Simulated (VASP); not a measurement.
K2TiF6: equation of state with PBE

Crystal: K2TiF6.

```
Ti K F
1.0
     5.71500    0.00000    0.00000
    -2.85750    4.94934    0.00000
     0.00000    0.00000    4.65600
Ti K F
1 2 6
Direct
  0.00000 0.00000 0.00000
  0.66667 0.33333 0.30000
  0.33333 0.66667 0.70000
  0.84400 0.68800 0.75600
  0.31200 0.15600 0.75600
  0.84400 0.15600 0.75600
  0.68800 0.84400 0.24400
  0.15600 0.31200 0.24400
  0.15600 0.84400 0.24400
```

```json
{
  "Program": "VASP 6.6.1",
  "Task": "equation of state",
  "Functional": "PBE",
  "Potentials or basis": "VASP PAW PBE potentials, release 64 (Ti_sv, K_sv, F)",
  "Cutoff": "520 eV",
  "k mesh": "6 × 6 × 6",
  "Occupations": "fermi-dirac, width 0.05 eV",
  "Spin": "no spin polarisation"
}
```

| Property | Result |
| --- | --- |
| Equilibrium volume | 14.62 Å³/atom |
| Bulk modulus at fixed shape and positions | 79 GPa |
| Pressure derivative of the bulk modulus | 4.5 |

Energy against volume, from the lowest point:
```csv
volume (Å³/atom),energy (meV/atom)
13.755,14.15
14.048,5.98
14.340,1.38
14.633,0.00
14.926,1.48
15.218,5.50
15.511,11.85
```

All runs of the series together: 14 min on 1 thread of Intel(R) Xeon(R) 6975P-C (Granite Rapids), on a shared host.

Caveat: the cell was scaled at fixed shape and fractional positions, which overstates the stiffness of a crystal with free parameters, most of all of layers and chains.
